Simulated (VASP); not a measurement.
# Cu2As in VASP: notebook

Cu2As is run at these levels: PBEsol; tasks: single point.

Everything below comes from runs of VASP 6.6.1. Logs are shortened: lines on timing, memory, paths and dates and some standing lists are left out, and cuts for length are marked.

### Step 1. The cell of the first run

The cell holds a slab with vacuum, 12 atoms: a = 3.746 Å, b = 3.746 Å, c = 24.335 Å, α = 90.00°, β = 90.00°, γ = 90.00°.

### Step 2. Single point, PBEsol

Contents of INCAR:

```
ALGO = Normal ; DIPOL = 0.5 0.5 0.500
EDIFF = 1E-6 ; ENCUT = 520
GGA = PS ; IDIPOL = 3
ISIF = 2 ; ISMEAR = 0
LASPH = True ; LCHARG = False
LDIPOL = True ; LREAL = False
LWAVE = False ; NBANDS = 66
NELM = 100 ; PREC = Accurate
SIGMA = 0.1
```

Contents of KPOINTS:

```
k-points
0
Gamma
  9 9 1
```

Contents of POSCAR:

```
Cu2As
1.0
    3.7457559610      0.0000000000      0.0000000000
    0.0000000000      3.7457559610      0.0000000000
    0.0000000000      0.0000000000     24.3345334012
Cu As
8 4
Direct
    0.5000000000      0.0000000000      0.3082039781
    0.0000000000      0.0000000000      0.3798244407
    0.5000000000      0.5000000000      0.3798244407
    0.0000000000      0.5000000000      0.4514449034
    0.5000000000      0.0000000000      0.5485550966
    0.0000000000      0.0000000000      0.6201755593
    0.5000000000      0.5000000000      0.6201755593
    0.0000000000      0.5000000000      0.6917960219
    0.0000000000      0.5000000000      0.3099588461
    0.5000000000      0.0000000000      0.4496900354
    0.0000000000      0.5000000000      0.5503099646
    0.5000000000      0.0000000000      0.6900411539
```

Potentials or basis: VASP PAW PBE potentials, release 64 (Cu, As).

The run is started by

```sh
$ cat potpaw_PBE.64/Cu/POTCAR potpaw_PBE.64/As/POTCAR > POTCAR
$ mpirun -np 1 vasp_std > vasp.out
```

OUTCAR:

```text
EDIFF = 1E-6
   ENCUT = 520
   GGA = PS
   ISIF = 2
   ISMEAR = 0
   LASPH = True
   LREAL = False
   NELM = 100
   PREC = Accurate

 ion  position               nearest neighbor table
   1  0.500  0.000  0.308-   2 2.56   3 2.56   3 2.56   2 2.56   9 2.65   9 2.65   9 2.65   9 2.65

   2  0.000  0.000  0.380-   9 2.53   9 2.53  10 2.53  10 2.53   1 2.56   1 2.56   4 2.56   4 2.56
                             3 2.65   3 2.65   3 2.65   3 2.65
   3  0.500  0.500  0.380-   9 2.53   9 2.53  10 2.53  10 2.53   1 2.56   1 2.56   4 2.56   4 2.56
                             2 2.65   2 2.65   2 2.65   2 2.65
   4  0.000  0.500  0.451-  11 2.41   3 2.56   2 2.56   2 2.56   3 2.56  10 2.65  10 2.65  10 2.65
                            10 2.65
   5  0.500  0.000  0.549-  10 2.41   7 2.56   6 2.56   7 2.56   6 2.56  11 2.65  11 2.65  11 2.65
                            11 2.65
   6  0.000  0.000  0.620-  12 2.53  12 2.53  11 2.53  11 2.53   8 2.56   8 2.56   5 2.56   5 2.56
                             7 2.65   7 2.65   7 2.65   7 2.65
   7  0.500  0.500  0.620-  12 2.53  12 2.53  11 2.53  11 2.53   8 2.56   8 2.56   5 2.56   5 2.56
                             6 2.65   6 2.65   6 2.65   6 2.65
   8  0.000  0.500  0.692-   6 2.56   7 2.56   6 2.56   7 2.56  12 2.65  12 2.65  12 2.65  12 2.65

   9  0.000  0.500  0.310-   2 2.53   3 2.53   2 2.53   3 2.53   1 2.65   1 2.65   1 2.65   1 2.65

  10  0.500  0.000  0.450-   5 2.41   3 2.53   2 2.53   3 2.53   2 2.53   4 2.65   4 2.65   4 2.65
                             4 2.65
  11  0.000  0.500  0.550-   4 2.41   6 2.53   7 2.53   6 2.53   7 2.53   5 2.65   5 2.65   5 2.65
                             5 2.65
  12  0.500  0.000  0.690-   6 2.53   7 2.53   7 2.53   6 2.53   8 2.65   8 2.65   8 2.65   8 2.65

  LATTYP: Found a simple tetragonal cell.
 ALAT       =     3.7457559610
 C/A-ratio  =     6.4965613496

  Lattice vectors:

 A1 = (   3.7457559610,   0.0000000000,   0.0000000000)
 A2 = (   0.0000000000,   3.7457559610,   0.0000000000)
 A3 = (   0.0000000000,   0.0000000000,  24.3345334012)

Analysis of symmetry for initial positions (statically):
=====================================================================
 Subroutine PRICEL returns:
 Original cell was already a primitive cell.

 Routine SETGRP: Setting up the symmetry group for a
 simple tetragonal supercell.

 Subroutine GETGRP returns: Found 16 space group operations
 (whereof  8 operations were pure point group operations)
 out of a pool of 16 trial point group operations.

The static configuration has the point symmetry D_2d.
 The point group associated with its full space group is D_4h.

Analysis of symmetry for dynamics (positions and initial velocities):
=====================================================================
 Subroutine PRICEL returns:
 Original cell was already a primitive cell.

 Routine SETGRP: Setting up the symmetry group for a
 simple tetragonal supercell.

 Subroutine GETGRP returns: Found 16 space group operations
 (whereof  8 operations were pure point group operations)
 out of a pool of 16 trial point group operations.

The dynamic configuration has the point symmetry D_2d.
 The point group associated with its full space group is D_4h.

 Subroutine INISYM returns: Found 16 space group operations
 (whereof  8 operations are pure point group operations),
 and found     1 'primitive' translations

----------------------------------------------------------------------------------------

                                     Primitive cell

  volume of cell :     341.4302

  direct lattice vectors                    reciprocal lattice vectors
     3.745755961  0.000000000  0.000000000     0.266968807  0.000000000  0.000000000
     0.000000000  3.745755961  0.000000000     0.000000000  0.266968807  0.000000000
     0.000000000  0.000000000 24.334533401     0.000000000  0.000000000  0.041093864

  length of vectors
     3.745755961  3.745755961 24.334533401     0.266968807  0.266968807  0.041093864

  position of ions in fractional coordinates (direct lattice)
     0.500000000  0.000000000  0.308203978
     0.000000000  0.000000000  0.379824441
     0.500000000  0.500000000  0.379824441
     0.000000000  0.500000000  0.451444903
     0.500000000  0.000000000  0.548555097
[... 47 lines left out ...]
 Found     15 irreducible k-points:

 Following reciprocal coordinates:
            Coordinates               Weight
  0.000000  0.000000  0.000000      1.000000
  0.111111  0.000000  0.000000      4.000000
  0.222222  0.000000  0.000000      4.000000
  0.333333  0.000000  0.000000      4.000000
  0.444444  0.000000  0.000000      4.000000
  0.111111  0.111111  0.000000      4.000000
  0.222222  0.111111  0.000000      8.000000
  0.333333  0.111111  0.000000      8.000000
  0.444444  0.111111  0.000000      8.000000
  0.222222  0.222222  0.000000      4.000000
  0.333333  0.222222  0.000000      8.000000
  0.444444  0.222222  0.000000      8.000000
  0.333333  0.333333  0.000000      4.000000
  0.444444  0.333333  0.000000      8.000000
  0.444444  0.444444  0.000000      4.000000
   k-points           NKPTS =     15   k-points in BZ     NKDIM =     15   number of bands    NBANDS=     66
   number of dos      NEDOS =    301   number of ions     NIONS =     12
   total plane-waves  NPLWV = 150528
   dimension x,y,z NGX =    28 NGY =   28 NGZ =  192
   dimension x,y,z NGXF=    56 NGYF=   56 NGZF=  384
   ions per type =               8   4
   NGX,Y,Z   is equivalent  to a cutoff of  12.43, 12.43, 13.12 a.u.
   NGXF,Y,Z  is equivalent  to a cutoff of  24.85, 24.85, 26.23 a.u.
 SYSTEM =  unknown system
   PREC   = accura    normal or accurate (medium, high low for compatibility)
   ISTART =      0    job   : 0-new  1-cont  2-samecut
   ICHARG =      2    charge: 1-file 2-atom 10-const
   ISPIN  =      1    spin polarized calculation?
   LNONCOLLINEAR =      F non collinear calculations
   LSORBIT =      F    spin-orbit coupling
   LASPH  =      T    aspherical Exc in radial PAW
   ENCUT  =  520.0 eV  38.22 Ry    6.18 a.u.   6.96  6.96 45.25*2*pi/ulx,y,z
   NELM   =    100;   NELMIN=  2; NELMDL= -5     # of ELM steps
   EDIFF  = 0.1E-05   stopping-criterion for ELM
   LREAL  =      F    real-space projection
   EDIFFG = 0.1E-04   stopping-criterion for IOM
   NSW    =      0    number of steps for IOM
   IBRION =     -1    ionic relax: 0-MD 1-quasi-New 2-CG
   NFREE  =      0    steps in history (QN), initial steepest desc. (CG)
   ISIF   =      2    stress and relaxation
   ISYM   =      2    0-nonsym 1-usesym 2-fastsym
   POTIM  = 0.5000    time-step for ionic-motion
   TEBEG  =    0.0;   TEEND  =   0.0 temperature during run
   PSTRESS=    0.0 pullay stress
   NELECT =     108.0000    total number of electrons
   NUPDOWN=      -1.0000    fix difference up-down
   EMIN   =  10.00;   EMAX   =-10.00  energy-range for DOS
   EFERMI =   0.00;   METHOD = LEGACY
   ISMEAR =     0;   SIGMA  =   0.10  broadening in eV -4-tet -1-fermi 0-gaus
   EFERMI_NEDOS =   21; number of points for ismear=-14 and -15
   IALGO  =     38    algorithm
   IMIX   =      4    mixing-type and parameters
     AMIX     =   0.40;   BMIX     =  1.00
     AMIX_MAG =   1.60;   BMIX_MAG =  1.00
  volume/ion in A,a.u.               =      28.45       192.01
  Fermi-wavevector in a.u.,A,eV,Ry     =   1.115447  2.107888 16.928654  1.244221
  Thomas-Fermi vector in A             =   2.252051
   LORBIT       =      0    0 simple, 1 ext, 2 COOP (PROOUT), +10 PAW based schemes
   GGA     = PS    functional components
   LHFCALC =     F    Hartree Fock is set to
   AEXX    =    0.0000 exact exchange contribution
   IVDW    =     0    specifies the selected vdW correction
   LEPSILON=     F    determine dielectric tensor
   LRPA    =     F    only Hartree local field effects (RPA)
 non-spin polarized calculation
 Gauss-broadening in eV      SIGMA  =   0.10
  energy-cutoff  :      520.00
  volume of cell :      341.43
 maximum number of plane-waves:      9232
 NGX is ok and might be reduce to    28
   NGX = 13   NGY = 13   NGZ = 91

 dipolmoment           0.000000      0.000000      0.000000 electrons x Angstroem

 number of electron     108.0000096 magnetization

 dipolmoment           0.000000      0.000000     -0.000000 electrons x Angstroem

 Free energy of the ion-electron system (eV)
  ---------------------------------------------------
  ext. energy  EPLUGINS =         0.00000000
  ---------------------------------------------------
  free energy    TOTEN  =       -53.51093614 eV

  energy without entropy =      -53.48335990  energy(sigma->0) =      -53.49714802

 E-fermi :   1.0826     XC(G=0):  -6.4785

 val. band max:        1.0606924002   @ k =   0.3333   0.1111   0.0000
 cond. band min:       1.1399364616   @ k =   0.3333   0.0000   0.0000
 fundamental gap:      0.0792440614
 Fermi energy:         1.0826354520

 k-point     1 :       0.0000    0.0000    0.0000
  band No.  band energies     occupation
      1     -12.2243      2.00000
      2     -11.5809      2.00000
      3     -10.9537      2.00000
      4     -10.4801      2.00000
      5      -5.5855      2.00000
      6      -4.9970      2.00000
[... 1024 lines left out ...]
     65       5.5521      0.00000
     66       6.2449      0.00000

------------------------ aborting loop because EDIFF is reached ----------------------------------------

 vacuum level on the upper side and lower side of the slab       (xc-potential included)        -0.135        -0.135

  FORCE on cell =-STRESS in cart. coord.  units (eV):
  Direction    XX          YY          ZZ          XY          YZ          ZX
  --------------------------------------------------------------------------------------
  -------------------------------------------------------------------------------------
  Total       -3.7250067     -3.7250067      2.3135132      0.0000000      0.0000000      0.0000000
  in kB      -17.4797679    -17.4797679     10.8562686      0.0000000      0.0000000      0.0000000
  external PRESSURE =      -8.0344224 kB  Pullay stress =       0.0000000 kB

 VOLUME and BASIS-vectors are now :
 -----------------------------------------------------------------------------
  energy-cutoff  :      520.00
  volume of cell :      341.43
      direct lattice vectors                 reciprocal lattice vectors
     3.745755961  0.000000000  0.000000000     0.266968807  0.000000000  0.000000000
     0.000000000  3.745755961  0.000000000     0.000000000  0.266968807  0.000000000
     0.000000000  0.000000000 24.334533401     0.000000000  0.000000000  0.041093864

 POSITION                                       TOTAL-FORCE (eV/Angst)
 -----------------------------------------------------------------------------------
      1.87288      0.00000      7.50000        -0.000000      0.000000      0.262830
      0.00000      0.00000      9.24285        -0.000000      0.000000      0.094324
      1.87288      1.87288      9.24285         0.000000      0.000000      0.094324
      0.00000      1.87288     10.98570        -0.000000      0.000000     -0.075899
      1.87288      0.00000     13.34883         0.000000      0.000000      0.075899
      0.00000      0.00000     15.09168        -0.000000      0.000000     -0.094324
      1.87288      1.87288     15.09168         0.000000      0.000000     -0.094324
      0.00000      1.87288     16.83453         0.000000      0.000000     -0.262830
      0.00000      1.87288      7.54270        -0.000000      0.000000     -0.645246
      1.87288      0.00000     10.94300        -0.000000      0.000000      0.086932
      0.00000      1.87288     13.39154         0.000000      0.000000     -0.086932
      1.87288      0.00000     16.79183         0.000000      0.000000      0.645246
 -----------------------------------------------------------------------------------
    total drift:                                0.000000      0.000000      0.000000

  FREE ENERGIE OF THE ION-ELECTRON SYSTEM (eV)
  ---------------------------------------------------
  free  energy   TOTEN  =       -53.5109361364 eV

  energy  without entropy=      -53.4833599009  energy(sigma->0) =      -53.49714802

 vacuum level on the upper side and lower side of the slab         5.797         5.797
```

It took 12 min on 1 thread of Intel Xeon Platinum 8559C (Emerald Rapids), shared host; peak memory 0.5 GiB.

Results:

| Item | Value |
| --- | --- |
| Free energy | -53.5109 eV |
| Largest force | 0.645 eV/Å |
| Band gap on the k mesh | zero (bands 54 and 55 overlap by 2.99 eV) |

Forces in eV/Å, atoms in the order of the input:
```
Cu   0.000  0.000  0.263
Cu   0.000  0.000  0.094
Cu   0.000  0.000  0.094
Cu   0.000  0.000 -0.076
Cu   0.000  0.000  0.076
Cu   0.000  0.000 -0.094
Cu   0.000  0.000 -0.094
Cu   0.000  0.000 -0.263
As   0.000  0.000 -0.645
As   0.000  0.000  0.087
As   0.000  0.000 -0.087
As   0.000  0.000  0.645
```

Caveat: the PAW data sets were made with another functional, which shifts forces and pressure a little.

### Step 3. Single point, PBEsol

Contents of INCAR:

```
SYSTEM = Cu2As
PREC = Accurate
ENCUT = 520
EDIFF = 1E-6
ISMEAR = 0
SIGMA = 0.1
LREAL = .False.
LASPH = .True.
NELM = 100
ALGO = Normal
ISIF = 2
LWAVE = .False.
LCHARG = .False.
LDIPOL = .True.
IDIPOL = 3
DIPOL = 0.5 0.5 0.500
GGA = PS
NBANDS = 66
```

Contents of KPOINTS:

```
regular mesh
0
Gamma
  9 9 1
  0 0 0
```

Contents of POSCAR:

```
Cu2As
1.0
    3.7457559610      0.0000000000      0.0000000000
    0.0000000000      3.7457559610      0.0000000000
    0.0000000000      0.0000000000     24.3345334012
Cu As
8 4
Direct
    0.5000000000      0.0000000000      0.3102386267
    0.0000000000      0.0000000000      0.3792125103
    0.5000000000      0.5000000000      0.3792125103
    0.0000000000      0.5000000000      0.4506015813
    0.5000000000      0.0000000000      0.5493983992
    0.0000000000      0.0000000000      0.6207874912
    0.5000000000      0.5000000000      0.6207874912
    0.0000000000      0.5000000000      0.6897613960
    0.0000000000      0.5000000000      0.3047940010
    0.5000000000      0.0000000000      0.4496036506
    0.0000000000      0.5000000000      0.5503963100
    0.5000000000      0.0000000000      0.6952060321
```

Potentials or basis: VASP PAW PBE potentials, release 64 (Cu, As).

The run is started by

```sh
$ cat potpaw_PBE.64/Cu/POTCAR potpaw_PBE.64/As/POTCAR > POTCAR
$ mpirun -np 1 vasp_std > vasp.out
```

It took 10 min on 1 thread of Intel Xeon Platinum 8559C (Emerald Rapids), shared host; peak memory 0.51 GiB.

The run converged. Its results:

```yaml
Free_energy: -53.6028 eV
Largest_force: 0.040 eV/Å
Band_gap_on_the_k_mesh: zero (bands 54 and 55 overlap by 2.97 eV)
```

Forces in eV/Å, atoms in the order of the input:
```
Cu   0.000  0.000 -0.040
Cu   0.000  0.000  0.002
Cu   0.000  0.000  0.002
Cu   0.000  0.000  0.019
Cu   0.000  0.000 -0.019
Cu   0.000  0.000 -0.002
Cu   0.000  0.000 -0.002
Cu   0.000  0.000  0.040
As   0.000  0.000 -0.034
As   0.000  0.000  0.014
As   0.000  0.000 -0.014
As   0.000  0.000  0.034
```

Levels at points of the mesh, in eV from the Fermi level:
| k point | band 50 | band 51 | band 52 | band 53 | band 54 | band 55 | band 56 | band 57 | band 58 | band 59 |
| --- | --- | --- | --- | --- | --- | --- | --- | --- | --- | --- |
| (0.00, 0.00, 0.00) | -1.04 | -1.04 | -0.86 | 0.32 | 0.32 | 0.86 | 0.86 | 1.03 | 1.26 | 1.92 |

Caveat: the PAW data sets were made with another functional, which shifts forces and pressure a little.

The gap in the log of VASP goes by the Fermi energy; the results here count the filled bands.